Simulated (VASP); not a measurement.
# Si (P6/mmm) in VASP: a series of runs

Runs on Si. Level: PBEsol. Tasks: single point.

Program: VASP 6.6.1. These are calculated values, not measurements. Logs are shortened: lines on timing, memory, paths and dates and some standing lists are left out, and cuts for length are marked.

### Step 1. The cell of the first run

It takes space group P6/mmm (No. 191, hexagonal). Conventional cell: a = 2.527 Å, b = 2.527 Å, c = 2.373 Å, α = 90.00°, β = 90.00°, γ = 120.00°. Within 3.1 Å of Si (site symmetry 6/mmm) lie 8 Si at 2.37 to 2.53 Å.

This isn't the form of Si at room conditions, which is diamond.

### Step 2. Single point, PBEsol

INCAR

```
SYSTEM = Si
PREC = Accurate
ENCUT = 520
EDIFF = 1E-6
ISMEAR = -1
SIGMA = 0.05
LREAL = .FALSE.
LASPH = .TRUE.
NELM = 100
ALGO = Normal
ISIF = 2
LWAVE = .FALSE.
LCHARG = .TRUE.
GGA = PS
LELF = .TRUE.
LVHAR = .TRUE.
NBANDS = 8
```

KPOINTS

```
regular mesh
0
G
  4 4 4
  0 0 0
```

POSCAR

```
Si
1.0
    2.5270000000      0.0000000000      0.0000000000
   -1.2635000000      2.1884500000      0.0000000000
    0.0000000000      0.0000000000      2.3730000000
Si
1
Direct
    0.0000000000      0.0000000000      0.0000000000
```

Potentials or basis: VASP PAW PBE potentials, release 64 (Si).

Started as:

```bash
$ cat potpaw_PBE.64/Si/POTCAR > POTCAR
$ mpirun -np 1 vasp_std > vasp.out
```

OUTCAR:

```text
SYSTEM = Si
   PREC = Accurate
   ENCUT = 520
   EDIFF = 1E-6
   ISMEAR = -1
   LREAL = .FALSE.
   LASPH = .TRUE.
   NELM = 100
   ISIF = 2
   GGA = PS

 ion  position               nearest neighbor table
   1  0.000  0.000  0.000-

  LATTYP: Found a hexagonal cell.
 ALAT       =     2.5270000000
 C/A-ratio  =     0.9390581717

  Lattice vectors:

 A1 = (   2.5270000000,   0.0000000000,   0.0000000000)
 A2 = (  -1.2635000000,   2.1884500000,   0.0000000000)
 A3 = (   0.0000000000,   0.0000000000,   2.3730000000)

Analysis of symmetry for initial positions (statically):
=====================================================================
 Subroutine PRICEL returns:
 Original cell was already a primitive cell.

 Routine SETGRP: Setting up the symmetry group for a
 hexagonal supercell.

 Subroutine GETGRP returns: Found 24 space group operations
 (whereof 24 operations were pure point group operations)
 out of a pool of 24 trial point group operations.

The static configuration has the point symmetry D_6h.

Analysis of symmetry for dynamics (positions and initial velocities):
=====================================================================
 Subroutine PRICEL returns:
 Original cell was already a primitive cell.

 Routine SETGRP: Setting up the symmetry group for a
 hexagonal supercell.

 Subroutine GETGRP returns: Found 24 space group operations
 (whereof 24 operations were pure point group operations)
 out of a pool of 24 trial point group operations.

The dynamic configuration has the point symmetry D_6h.

 Subroutine INISYM returns: Found 24 space group operations
 (whereof 24 operations are pure point group operations),
 and found     1 'primitive' translations

----------------------------------------------------------------------------------------

                                     Primitive cell

  volume of cell :      13.1232

  direct lattice vectors                    reciprocal lattice vectors
     2.527000000  0.000000000  0.000000000     0.395726157  0.228472206  0.000000000
    -1.263500000  2.188450000  0.000000000     0.000000000  0.456944413  0.000000000
     0.000000000  0.000000000  2.373000000     0.000000000  0.000000000  0.421407501

  length of vectors
     2.527000000  2.527003295  2.373000000     0.456945009  0.456944413  0.421407501

  position of ions in fractional coordinates (direct lattice)
     0.000000000  0.000000000  0.000000000

  ion indices of the primitive-cell ions
   primitive index   ion index
[... 61 lines left out ...]
   LREAL  =      F    real-space projection
   EDIFFG = 0.1E-04   stopping-criterion for IOM
   NSW    =      0    number of steps for IOM
   IBRION =     -1    ionic relax: 0-MD 1-quasi-New 2-CG
   NFREE  =      0    steps in history (QN), initial steepest desc. (CG)
   ISIF   =      2    stress and relaxation
   ISYM   =      2    0-nonsym 1-usesym 2-fastsym
   POTIM  = 0.5000    time-step for ionic-motion
   TEBEG  =    0.0;   TEEND  =   0.0 temperature during run
   PSTRESS=    0.0 pullay stress
   NELECT =       4.0000    total number of electrons
   NUPDOWN=      -1.0000    fix difference up-down
   EMIN   =  10.00;   EMAX   =-10.00  energy-range for DOS
   EFERMI =   0.00;   METHOD = LEGACY
   ISMEAR =    -1;   SIGMA  =   0.05  broadening in eV -4-tet -1-fermi 0-gaus
   EFERMI_NEDOS =   21; number of points for ismear=-14 and -15
   IALGO  =     38    algorithm
   IMIX   =      4    mixing-type and parameters
     AMIX     =   0.40;   BMIX     =  1.00
     AMIX_MAG =   1.60;   BMIX_MAG =  1.00
  volume/ion in A,a.u.               =      13.12        88.56
  Fermi-wavevector in a.u.,A,eV,Ry     =   1.101746  2.081999 16.515364  1.213845
  Thomas-Fermi vector in A             =   2.238178
   LORBIT       =      0    0 simple, 1 ext, 2 COOP (PROOUT), +10 PAW based schemes
   GGA     = PS    functional components
   LHFCALC =     F    Hartree Fock is set to
   AEXX    =    0.0000 exact exchange contribution
   IVDW    =     0    specifies the selected vdW correction
   LEPSILON=     F    determine dielectric tensor
   LRPA    =     F    only Hartree local field effects (RPA)
 non-spin polarized calculation
  energy-cutoff  :      520.00
  volume of cell :       13.12
 maximum number of plane-waves:       369
 NGX is ok and might be reduce to    20
   NGX =  9   NGY =  9   NGZ =  9

 number of electron       4.0000000 magnetization

 Free energy of the ion-electron system (eV)
  ---------------------------------------------------
  ext. energy  EPLUGINS =         0.00000000
  ---------------------------------------------------
  free energy    TOTEN  =        -5.21966262 eV

  energy without entropy =       -5.21121354  energy(sigma->0) =       -5.21543808

 E-fermi :  10.4565     XC(G=0): -11.5843

 val. band max:       10.3760688747   @ k =   0.2500   0.2500   0.2500
 cond. band min:      11.1303237750   @ k =   0.2500   0.0000   0.2500
 fundamental gap:      0.7542549003
 Fermi energy:        10.4565412691

 k-point     1 :       0.0000    0.0000    0.0000
  band No.  band energies     occupation
      1      -4.0215      2.00000
      2      18.7624      0.00000
      3      20.0277      0.00000
      4      22.7304      0.00000
      5      22.7304      0.00000
      6      23.8685      0.00000
      7      23.8686      0.00000
      8      29.4685      0.00000
[... 111 lines left out ...]
 k-point    12 :       0.2500    0.2500    0.5000
  band No.  band energies     occupation
      1       6.9268      2.00000
      2       8.1114      2.00000
      3      13.1623      0.00000
      4      15.1867      0.00000
      5      15.4566      0.00000
      6      17.6872      0.00000
      7      32.6166      0.00000
      8      35.0269      0.00000

------------------------ aborting loop because EDIFF is reached ----------------------------------------

  FORCE on cell =-STRESS in cart. coord.  units (eV):
  Direction    XX          YY          ZZ          XY          YZ          ZX
  --------------------------------------------------------------------------------------
  -------------------------------------------------------------------------------------
  Total        2.9750548      2.9750651     -0.4914076      0.0000000     -0.0000000      0.0000000
  in kB      363.2168127    363.2180756    -59.9946965      0.0000000     -0.0000000      0.0000000
  external PRESSURE =     222.1467306 kB  Pullay stress =       0.0000000 kB

 VOLUME and BASIS-vectors are now :
 -----------------------------------------------------------------------------
  energy-cutoff  :      520.00
  volume of cell :       13.12
      direct lattice vectors                 reciprocal lattice vectors
     2.527000000  0.000000000  0.000000000     0.395726157  0.228472206  0.000000000
    -1.263500000  2.188450000  0.000000000     0.000000000  0.456944413  0.000000000
     0.000000000  0.000000000  2.373000000     0.000000000  0.000000000  0.421407501

 POSITION                                       TOTAL-FORCE (eV/Angst)
 -----------------------------------------------------------------------------------
      0.00000      0.00000      0.00000        -0.000000      0.000000      0.000000
 -----------------------------------------------------------------------------------
    total drift:                               -0.000000      0.000000     -0.000000

  FREE ENERGIE OF THE ION-ELECTRON SYSTEM (eV)
  ---------------------------------------------------
  free  energy   TOTEN  =        -5.2196626175 eV

  energy  without entropy=       -5.2112135356  energy(sigma->0) =       -5.21543808
```

OSZICAR:

```text
N       E                     dE             d eps       ncg     rms          rms(c)
DAV:   1    -0.158204267145E+01   -0.15820E+01   -0.19781E+03   200   0.383E+02
DAV:   2    -0.521245385709E+01   -0.36304E+01   -0.35855E+01   264   0.359E+01
DAV:   3    -0.523692703523E+01   -0.24473E-01   -0.24473E-01   200   0.326E+00
DAV:   4    -0.523695273097E+01   -0.25696E-04   -0.25695E-04   288   0.120E-01
DAV:   5    -0.523695274245E+01   -0.11478E-07   -0.12086E-07   208   0.168E-03    0.369E+00
DAV:   6    -0.522637215693E+01    0.10581E-01   -0.68687E-04   200   0.144E-01    0.211E+00
DAV:   7    -0.521969176246E+01    0.66804E-02   -0.17288E-03   200   0.231E-01    0.145E-01
DAV:   8    -0.521966273238E+01    0.29030E-04   -0.21269E-05   264   0.291E-02    0.857E-03
DAV:   9    -0.521966261751E+01    0.11488E-06   -0.51019E-07   184   0.534E-03
   1 F= -.52196626E+01 E0= -.52154381E+01  d E =-.844908E-02
```

stdout:

```text
POSCAR found type information on POSCAR Si
 POSCAR found :  1 types and       1 ions
 scaLAPACK will be used
 -----------------------------------------------------------------------------
|                                                                             |
|                                                                             |
|     You enforced a specific xc type in the INCAR file but a different       |
|     I HOPE YOU KNOW WHAT YOU ARE DOING!                                     |
|                                                                             |
 -----------------------------------------------------------------------------

 LDA part: xc-table for (Slater+PW92), standard interpolation
 POSCAR, INCAR and KPOINTS ok, starting setup
 FFT: planning ... GRIDC
 FFT: planning ... GRID_SOFT
 FFT: planning ... GRID
 WAVECAR not read
 entering main loop
```

It took 1.3 s on 1 thread of AMD EPYC 7R13 (Zen 3), shared host; peak memory 0.08 GiB.

What came out:

```yaml
Free_energy: -5.2197 eV
Pressure: 22.2 GPa
Band_gap_on_the_k_mesh: zero (bands 2 and 3 overlap by 9.80 eV)
```

Caveat: the k points lie up to 0.72 Å⁻¹ apart, too coarse for converged energies and pressures of a metal; the PAW data sets were made with another functional, which shifts forces and pressure a little.

### Step 3. Single point, PBEsol

INCAR

```
SYSTEM = Si
PREC = Accurate
ENCUT = 520
EDIFF = 1E-6
ISMEAR = -1
SIGMA = 0.05
LREAL = .False.
LASPH = .True.
NELM = 100
ALGO = Normal
ISIF = 2
LWAVE = .False.
LCHARG = .False.
GGA = PS
NBANDS = 8
```

KPOINTS

```
Automatic mesh
0
Gamma
  5 5 5
  0 0 0
```

POSCAR is that of step 2.

Potentials or basis: VASP PAW PBE potentials, release 64 (Si).

Started as:

```bash
$ cat potpaw_PBE.64/Si/POTCAR > POTCAR
$ mpirun -np 1 vasp_std > vasp.out
```

Wall time 1.4 s (1 thread of AMD EPYC 7R13 (Zen 3), shared host); peak memory 0.08 GiB.

The run converged. Its results:

* Free energy: -5.2369 eV
* Pressure: 21.4 GPa
* Band gap on the k mesh: zero (bands 2 and 3 overlap by 8.81 eV)

Stress tensor (GPa, compression positive):
```
30.56  0.00  0.00
 0.00 30.56  0.00
 0.00  0.00  2.94
```

Levels at points of the mesh, in eV from the Fermi level:
| k point | band 1 | band 2 | band 3 | band 4 | band 5 | band 6 | band 7 |
| --- | --- | --- | --- | --- | --- | --- | --- |
| (0.00, 0.00, 0.00) | -15.32 | 7.47 | 8.73 | 11.43 | 11.43 | 12.55 | 12.55 |

Caveat: the k points lie up to 0.57 Å⁻¹ apart, too coarse for converged energies and pressures of a metal; the PAW data sets were made with another functional, which shifts forces and pressure a little.

(Part 1 of 2 ends here.)

The gap in the log of VASP goes by the Fermi energy; the results here count the filled bands.